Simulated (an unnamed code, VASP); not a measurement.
# Hf3N4 (Pnma): VASP beside the unnamed code, part 2 of 3

One calculation is typed for both programs; each brings its own data sets. How far apart do they land? Of the first pair: The structure shown is the start of the unnamed-code relaxation below; VASP solves that cell, so the two are compared at the walk's first step.

VASP 6.6.1 and the unnamed code.

So far: The structure; the unnamed code: relaxation, PBE.

### 3. VASP: single point, PBE, start cell, pair 1

Level of this step: PBE; plane waves and PAW (Hf_pv, N) (VASP).

The same cell, functional, mesh and smearing now go to VASP, with its own data sets.

Lines of VASP's logs that name or quote its potential files are left out.

INCAR reads:

```
SYSTEM = Hf3N4
PREC = Accurate
ENCUT = 520
EDIFF = 1E-06
NELM = 120
ISMEAR = -1
SIGMA = 0.01
LREAL = .FALSE.
ALGO = Normal
GGA = PE
NBANDS = 120
LASPH = .TRUE.
LORBIT = 11
LWAVE = .FALSE.
LCHARG = .FALSE.
ISIF = 2
GGA_COMPAT = .FALSE.
EFERMI = MIDGAP
KPAR = 4
```

POSCAR reads:

```
Hf3N4
1.0
    9.7573280000      0.0000000000      0.0000000000
    0.0000000000      3.2258380000      0.0000000000
    0.0000000000      0.0000000000     10.6589210000
Hf N
12 16
Direct
    0.0694197223      0.7500001550      0.8753269444
    0.1060231859      0.7500001550      0.4067738423
    0.2271029528      0.7500001550      0.1465540226
    0.2728970472      0.2500001550      0.6465540226
    0.3939768141      0.2500001550      0.9067738423
    0.4305802777      0.2500001550      0.3753269444
    0.5694197223      0.7500001550      0.6246731024
    0.6060231859      0.7500001550      0.0932262046
    0.7271029528      0.7500001550      0.3534460242
    0.7728970472      0.2500001550      0.8534460242
    0.8939768141      0.2500001550      0.5932262046
    0.9305802777      0.2500001550      0.1246731024
    0.0085406579      0.7500001550      0.2246087807
    0.1034599841      0.2500001550      0.5296767139
    0.1411965192      0.2500001550      0.0179347656
    0.2385626475      0.2500001550      0.2852013585
    0.2614373525      0.7500001550      0.7852013585
    0.3588034808      0.7500001550      0.5179347656
    0.3965400159      0.7500001550      0.0296767139
    0.4914593421      0.2500001550      0.7246087807
    0.5085406579      0.7500001550      0.2753912662
    0.6034599841      0.2500001550      0.9703233330
    0.6411965192      0.2500001550      0.4820652812
    0.7385626475      0.2500001550      0.2147986883
    0.7614373525      0.7500001550      0.7147986883
    0.8588034808      0.7500001550      0.9820652812
    0.8965400159      0.7500001550      0.4703233329
    0.9914593421      0.2500001550      0.7753912662
```

KPOINTS reads:

```
Automatic mesh
0
Gamma
3 8 3
0 0 0
```

Potentials, in the order of the species: Hf_pv and N (PBE family, release 64).

Launch:

```console
$ mpirun -np 4 vasp_std
```

Numbers of over 12 decimals in the logs are rounded to 6 here.

Output:

```text
[banner, memory and clock lines left out]
running    4 mpi-ranks, on    1 nodes
 distrk:  each k-point on    1 cores,    4 groups
 distr:  one band on    1 cores,    1 groups

 POSCAR found type information on POSCAR HfN
 POSCAR found :  2 types and      28 ions
|                                                                             |
|               ----> ADVICE to this user running VASP <----                  |
|                                                                             |
|     You have a (more or less) 'large supercell' and for larger cells it     |
|     might be more efficient to use real-space projection operators.         |
|     Therefore, try LREAL= Auto in the INCAR file.                           |
|     Mind: For very accurate calculation, you might also keep the            |
|     reciprocal projection scheme (i.e. LREAL=.FALSE.).                      |
|                                                                             |

 LDA part: xc-table for (Slater+PW92), standard interpolation
 POSCAR, INCAR and KPOINTS ok, starting setup
 FFT: planning ... GRIDC
 FFT: planning ... GRID_SOFT
 FFT: planning ... GRID
 WAVECAR not read
 entering main loop
       N       E                     dE             d eps       ncg     rms          rms(c)
DAV:   1     0.124265655604E+04    0.12427E+04   -0.11038E+05  4800   0.166E+03
DAV:   2    -0.248294506555E+03   -0.14910E+04   -0.14319E+04  5832   0.438E+02
DAV:   3    -0.355072739959E+03   -0.10678E+03   -0.10582E+03  5584   0.956E+01
DAV:   4    -0.357439828077E+03   -0.23671E+01   -0.23564E+01  5648   0.152E+01
DAV:   5    -0.357500977257E+03   -0.61149E-01   -0.61030E-01  5576   0.214E+00    0.193E+02
DAV:   6    -0.299491404442E+03    0.58010E+02   -0.34270E+02  5376   0.421E+01    0.152E+02
DAV:   7    -0.299500161896E+03   -0.87575E-02   -0.28076E+01  5464   0.151E+01    0.581E+01
DAV:   8    -0.299215081417E+03    0.28508E+00   -0.25311E+00  5984   0.444E+00    0.102E+01
DAV:   9    -0.299134039022E+03    0.81042E-01   -0.33967E-01  5552   0.226E+00    0.608E+00
DAV:  10    -0.299135562541E+03   -0.15235E-02   -0.98348E-02  5904   0.932E-01    0.585E-01
DAV:  11    -0.299132687855E+03    0.28747E-02   -0.13680E-02  6320   0.476E-01    0.517E-01
DAV:  12    -0.299133192273E+03   -0.50442E-03   -0.32063E-03  5496   0.172E-01    0.836E-01
DAV:  13    -0.299132958704E+03    0.23357E-03   -0.81104E-04  5696   0.110E-01    0.116E-01
DAV:  14    -0.299132980949E+03   -0.22245E-04   -0.23306E-04  6016   0.446E-02    0.699E-02
DAV:  15    -0.299132977728E+03    0.32213E-05   -0.15227E-05  5360   0.149E-02    0.348E-02
DAV:  16    -0.299132974181E+03    0.35475E-05   -0.93914E-06  5536   0.968E-03    0.334E-02
DAV:  17    -0.299132974903E+03   -0.72248E-06   -0.39796E-06  4432   0.685E-03
   1 F= -.29913297E+03 E0= -.29913297E+03  d E =0.000000E+00
```

OUTCAR, selected parts (step 3):

```text
ion  position               nearest neighbor table
   1  0.069  0.750  0.875-  28 2.08  28 2.08  17 2.11  15 2.32  15 2.32  26 2.35   3 3.27  10 3.32
                            10 3.32  12 3.39  12 3.39   4 3.53   4 3.53   5 3.57   5 3.57  11 3.82
   2  0.106  0.750  0.407-  14 2.08  14 2.08  27 2.15  13 2.16  16 2.44  16 2.44  18 2.74   3 3.01
                            11 3.29  11 3.29   4 3.43   4 3.43   6 3.57   6 3.57   9 3.74  12 3.82
   3  0.227  0.750  0.147-  19 2.07  16 2.19  16 2.19  15 2.28  15 2.28  13 2.29   2 3.01   1 3.27
                            12 3.32  12 3.32   5 3.43   5 3.43   6 3.53   6 3.53   8 3.74
   4  0.273  0.250  0.647-  14 2.07  17 2.19  17 2.19  18 2.28  18 2.28  20 2.29   5 3.01   6 3.27
                             7 3.32   7 3.32   2 3.43   2 3.43   1 3.53   1 3.53  11 3.74
   5  0.394  0.250  0.907-  19 2.08  19 2.08  22 2.15  20 2.16  17 2.44  17 2.44  15 2.74   4 3.01
                             8 3.29   8 3.29   3 3.43   3 3.43   1 3.57   1 3.57  10 3.74   7 3.82
   6  0.431  0.250  0.375-  21 2.08  21 2.08  16 2.11  18 2.32  18 2.32  23 2.35   4 3.27   9 3.32
                             9 3.32   7 3.39   7 3.39   3 3.53   3 3.53   2 3.57   2 3.57   8 3.82
   7  0.569  0.750  0.625-  20 2.08  20 2.08  25 2.11  23 2.32  23 2.32  18 2.35   9 3.27   4 3.32
                             4 3.32   6 3.39   6 3.39  10 3.53  10 3.53  11 3.57  11 3.57   5 3.82
   8  0.606  0.750  0.093-  22 2.08  22 2.08  19 2.15  21 2.16  24 2.44  24 2.44  26 2.74   9 3.01
                             5 3.29   5 3.29  10 3.43  10 3.43  12 3.57  12 3.57   3 3.74   6 3.82
   9  0.727  0.750  0.353-  27 2.07  24 2.19  24 2.19  23 2.28  23 2.28  21 2.29   8 3.01   7 3.27
                             6 3.32   6 3.32  11 3.43  11 3.43  12 3.53  12 3.53   2 3.74
  10  0.773  0.250  0.853-  22 2.07  25 2.19  25 2.19  26 2.28  26 2.28  28 2.29  11 3.01  12 3.27
                             1 3.32   1 3.32   8 3.43   8 3.43   7 3.53   7 3.53   5 3.74
  11  0.894  0.250  0.593-  27 2.08  27 2.08  14 2.15  28 2.16  25 2.44  25 2.44  23 2.74  10 3.01
                             2 3.29   2 3.29   9 3.43   9 3.43   7 3.57   7 3.57   4 3.74   1 3.82
  12  0.931  0.250  0.125-  13 2.08  13 2.08  24 2.11  26 2.32  26 2.32  15 2.35  10 3.27   3 3.32
                             3 3.32   1 3.39   1 3.39   9 3.53   9 3.53   8 3.57   8 3.57   2 3.82
  13  0.009  0.750  0.225-  12 2.08  12 2.08   2 2.16   3 2.29
  14  0.103  0.250  0.530-   4 2.07   2 2.08   2 2.08  11 2.15
  15  0.141  0.250  0.018-   3 2.28   3 2.28   1 2.32   1 2.32  12 2.35   5 2.74
  16  0.239  0.250  0.285-   6 2.11   3 2.19   3 2.19   2 2.44   2 2.44
  17  0.261  0.750  0.785-   1 2.11   4 2.19   4 2.19   5 2.44   5 2.44
  18  0.359  0.750  0.518-   4 2.28   4 2.28   6 2.32   6 2.32   7 2.35   2 2.74
  19  0.397  0.750  0.030-   3 2.07   5 2.08   5 2.08   8 2.15
  20  0.491  0.250  0.725-   7 2.08   7 2.08   5 2.16   4 2.29
  21  0.509  0.750  0.275-   6 2.08   6 2.08   8 2.16   9 2.29
  22  0.603  0.250  0.970-  10 2.07   8 2.08   8 2.08   5 2.15
  23  0.641  0.250  0.482-   9 2.28   9 2.28   7 2.32   7 2.32   6 2.35  11 2.74
  24  0.739  0.250  0.215-  12 2.11   9 2.19   9 2.19   8 2.44   8 2.44
  25  0.761  0.750  0.715-   7 2.11  10 2.19  10 2.19  11 2.44  11 2.44
  26  0.859  0.750  0.982-  10 2.28  10 2.28  12 2.32  12 2.32   1 2.35   8 2.74
  27  0.897  0.750  0.470-   9 2.07  11 2.08  11 2.08   2 2.15
  28  0.991  0.250  0.775-   1 2.08   1 2.08  11 2.16  10 2.29

  LATTYP: Found a simple orthorhombic cell.
 ALAT       =     3.2258380000
 B/A-ratio  =     3.0247420980
 C/A-ratio  =     3.3042331946

 Subroutine GETGRP returns: Found  8 space group operations
 (whereof  2 operations were pure point group operations)

The static configuration has the point symmetry S_2 .
 The point group associated with its full space group is D_2h.

 Found     20 irreducible k-points:

   k-points           NKPTS =     20   k-points in BZ     NKDIM =     20   number of bands    NBANDS=    120

   dimension x,y,z NGX =    80 NGY =   24 NGZ =   80
   dimension x,y,z NGXF=   160 NGYF=   48 NGZF=  160

   ENCUT  =  520.0 eV  38.22 Ry    6.18 a.u.  18.14  6.00 19.82*2*pi/ulx,y,z

   NELECT =     200.0000    total number of electrons

 k-points in reciprocal lattice and weights: Automatic mesh
   0.00000000  0.00000000  0.00000000       0.014
   0.33333333  0.00000000  0.00000000       0.028
   0.00000000  0.12500000  0.00000000       0.028
   0.33333333  0.12500000  0.00000000       0.056
   0.00000000  0.25000000  0.00000000       0.028
   0.33333333  0.25000000  0.00000000       0.056
   0.00000000  0.37500000  0.00000000       0.028
   0.33333333  0.37500000  0.00000000       0.056
   0.00000000  0.50000000  0.00000000       0.014
[...]
0.00000000  0.50000000  0.33333333       0.028
   0.33333333  0.50000000  0.33333333       0.056

 average (electrostatic) potential at core
       1 -36.1112       2 -36.2734       3 -36.4520       4 -36.4520       5 -36.2734
       6 -36.1112       7 -36.1112       8 -36.2734       9 -36.4520      10 -36.4520
      11 -36.2734      12 -36.1112      13 -61.6842      14 -61.8429      15 -62.1931
      16 -61.9117      17 -61.9117      18 -62.1931      19 -61.8429      20 -61.6842
      21 -61.6842      22 -61.8429      23 -62.1931      24 -61.9117      25 -61.9117
      26 -62.1931      27 -61.8429      28 -61.6842

 E-fermi :   5.9458

 k-point     1 :       0.0000    0.0000    0.0000
  band No.  band energies     occupation
    ...
     96       4.7731      2.00000
     97       4.8955      2.00000
     98       4.9600      2.00000
     99       5.0242      2.00000
    100       5.4254      2.00000
    101       6.4663      0.00000
    102       6.8743      0.00000
    103       7.0624      0.00000
    104       7.3236      0.00000
    105       7.6436      0.00000
    ...

 k-point     2 :       0.3333    0.0000    0.0000
  band No.  band energies     occupation
    ...
     96       4.7360      2.00000
     97       4.7688      2.00000
     98       4.8132      2.00000
     99       4.8254      2.00000
    100       4.9965      2.00000
    101       6.5830      0.00000
    102       6.7720      0.00000
    103       7.2530      0.00000
    104       7.4802      0.00000
    105       7.7049      0.00000
    ...

 k-point     3 :       0.0000    0.1250    0.0000
  band No.  band energies     occupation
    ...
     96       4.6076      2.00000
     97       4.6337      2.00000
     98       4.8071      2.00000
     99       4.9100      2.00000
    100       5.2092      2.00000
    101       7.0079      0.00000
    102       7.2982      0.00000
    103       7.3657      0.00000
    104       7.7246      0.00000
    105       8.1536      0.00000
    ...

  Total        7.8293328      8.8551952      8.7730961     -0.0000000      0.0000000      0.0000000
  in kB       37.3894119     42.2884747     41.8964058     -0.0000000      0.0000000      0.0000000
  external PRESSURE =      40.5247641 kB  Pullay stress =       0.0000000 kB

  energy-cutoff  :      520.00
  volume of cell :      335.50
      direct lattice vectors                 reciprocal lattice vectors
     9.757328000  0.000000000  0.000000000     0.102487074  0.000000000  0.000000000
     0.000000000  3.225838000  0.000000000     0.000000000  0.309996968  0.000000000
     0.000000000  0.000000000 10.658921000     0.000000000  0.000000000  0.093818127

 POSITION                                       TOTAL-FORCE (eV/Angst)
 -----------------------------------------------------------------------------------
      0.67735      2.41938      9.33004         0.028627      0.000000      0.140595
      1.03450      2.41938      4.33577         0.144665     -0.000000     -0.061773
      2.21592      2.41938      1.56211         0.009141     -0.000000     -0.004310
      2.66275      0.80646      6.89157        -0.009141     -0.000000     -0.004310
      3.84416      0.80646      9.66523        -0.144665     -0.000000     -0.061773
      4.20131      0.80646      4.00058        -0.028627     -0.000000      0.140595
      5.55602      2.41938      6.65834         0.028627     -0.000000     -0.140595
      5.91317      2.41938      0.99369         0.144665      0.000000      0.061773
      7.09458      2.41938      3.76735         0.009141     -0.000000      0.004310
      7.54141      0.80646      9.09681        -0.009141     -0.000000      0.004310
      8.72282      0.80646      6.32315        -0.144665     -0.000000      0.061773
      9.07998      0.80646      1.32888        -0.028627      0.000000     -0.140595
      0.08333      2.41938      2.39409        -0.011361     -0.000000      0.120882
      1.00949      0.80646      5.64578        -0.067233     -0.000000      0.062372
      1.37770      0.80646      0.19117         0.049918     -0.000000     -0.045249
      2.32773      0.80646      3.03994        -0.102906     -0.000000      0.015592
      2.55093      2.41938      8.36940         0.102906     -0.000000      0.015592
      3.50096      2.41938      5.52063        -0.049918     -0.000000     -0.045249
      3.86917      2.41938      0.31632         0.067233     -0.000000      0.062372
      4.79533      0.80646      7.72355         0.011361     -0.000000      0.120882
      4.96200      2.41938      2.93537        -0.011361     -0.000000     -0.120882
      5.88816      0.80646     10.34260        -0.067233     -0.000000     -0.062372
      6.25636      0.80646      5.13830         0.049918     -0.000000      0.045249
      7.20640      0.80646      2.28952        -0.102906     -0.000000     -0.015592
      7.42959      2.41938      7.61898         0.102906     -0.000000     -0.015592
      8.37963      2.41938     10.46776        -0.049918     -0.000000      0.045249
      8.74784      2.41938      5.01314         0.067233     -0.000000     -0.062372
      9.67399      0.80646      8.26483         0.011361     -0.000000     -0.120882
 -----------------------------------------------------------------------------------
    total drift:                               -0.001665     -0.003216     -0.000813

  FREE ENERGIE OF THE ION-ELECTRON SYSTEM (eV)
  ---------------------------------------------------
  free  energy   TOTEN  =      -299.1329749030 eV

  energy  without entropy=     -299.1329749030  energy(sigma->0) =     -299.13297490

 total charge
# of ion       s       p       d       tot
------------------------------------------
    1        0.345   6.673   1.610   8.627
    2        0.327   6.602   1.646   8.575
    3        0.326   6.636   1.576   8.537
    4        0.326   6.636   1.576   8.537
    5        0.327   6.602   1.646   8.575
    6        0.345   6.673   1.610   8.627
    7        0.345   6.673   1.610   8.627
    8        0.327   6.602   1.646   8.575
    9        0.326   6.636   1.576   8.537
   10        0.326   6.636   1.576   8.537
   11        0.327   6.602   1.646   8.575
   12        0.345   6.673   1.610   8.627
   13        1.255   2.538   0.000   3.793
   14        1.259   2.584   0.000   3.843
   15        1.237   2.468   0.000   3.705
   16        1.243   2.514   0.000   3.758
   17        1.243   2.514   0.000   3.758
   18        1.237   2.468   0.000   3.705
   19        1.259   2.584   0.000   3.843
   20        1.255   2.538   0.000   3.793
   21        1.255   2.538   0.000   3.793
   22        1.259   2.584   0.000   3.843
   23        1.237   2.468   0.000   3.705
   24        1.243   2.514   0.000   3.758
   25        1.243   2.514   0.000   3.758
   26        1.237   2.468   0.000   3.705
   27        1.259   2.584   0.000   3.843
   28        1.255   2.538   0.000   3.793
--------------------------------------------------
tot         23.971 120.057  19.326 163.354

[... 3 further parts left out ...]
```

Harder data sets than Hf_pv exist (the GW ones), and pressures, volumes and forces can shift noticeably with them.

### 4. Side by side

Known differences besides the potentials themselves: the data sets hold 392 valence electrons in the unnamed code (on its default PAW (the set named soft_2) files) and 200 in VASP; the cutoff is 420 eV in the unnamed code and 520 eV in VASP. Total energies have different zeros and are not compared.

Forces on 7 of the 28 atoms, those with the largest forces and the largest differences (eV/Å; atoms numbered as in POSCAR):

| atom | unnamed code x, y, z | VASP x, y, z |
| --- | --- | --- |
| Hf2 | 0.201, 0.000, -0.096 | 0.145, 0.000, -0.062 |
| Hf5 | -0.201, 0.000, -0.096 | -0.145, 0.000, -0.062 |
| Hf8 | 0.201, 0.000, 0.096 | 0.145, 0.000, 0.062 |
| Hf11 | -0.201, 0.000, 0.096 | -0.145, 0.000, 0.062 |
| N13 | -0.034, 0.000, 0.168 | -0.011, 0.000, 0.121 |
| N21 | -0.034, 0.000, -0.168 | -0.011, 0.000, -0.121 |
| N28 | 0.034, 0.000, -0.168 | 0.011, 0.000, -0.121 |

The forces differ by 23 meV/Å r.m.s., which is 36.5 % of the r.m.s. force of 0.063 eV/Å (both taken over all components).

### 5. The unnamed code: relaxation, PBE

This run makes the geometry at which the two programs are then compared. The cell compared in this pair holds 344.08 Å³, against 335.50 Å³ for the pair before.

The structure compared here is the end of the unnamed-code relaxation.

This is the run of step 2 again, met here at its other cell.

(Continued in part 3 of 3.)

[Lines on the potential files, build, host, timing and source positions are cut from VASP's logs without a mark.]

[Logs are printed without paths, hosts, clocks, repeated set-up lines and the standing remarks that a program may print on its own settings, such as how far it seeks lower states.]

[Hosts, paths, dates, database ids (printed as entryN), source tags and the programs' standing remarks are cut or masked in the printed files.]

[VASP runs that did not converge can be left out without a line of their own.]
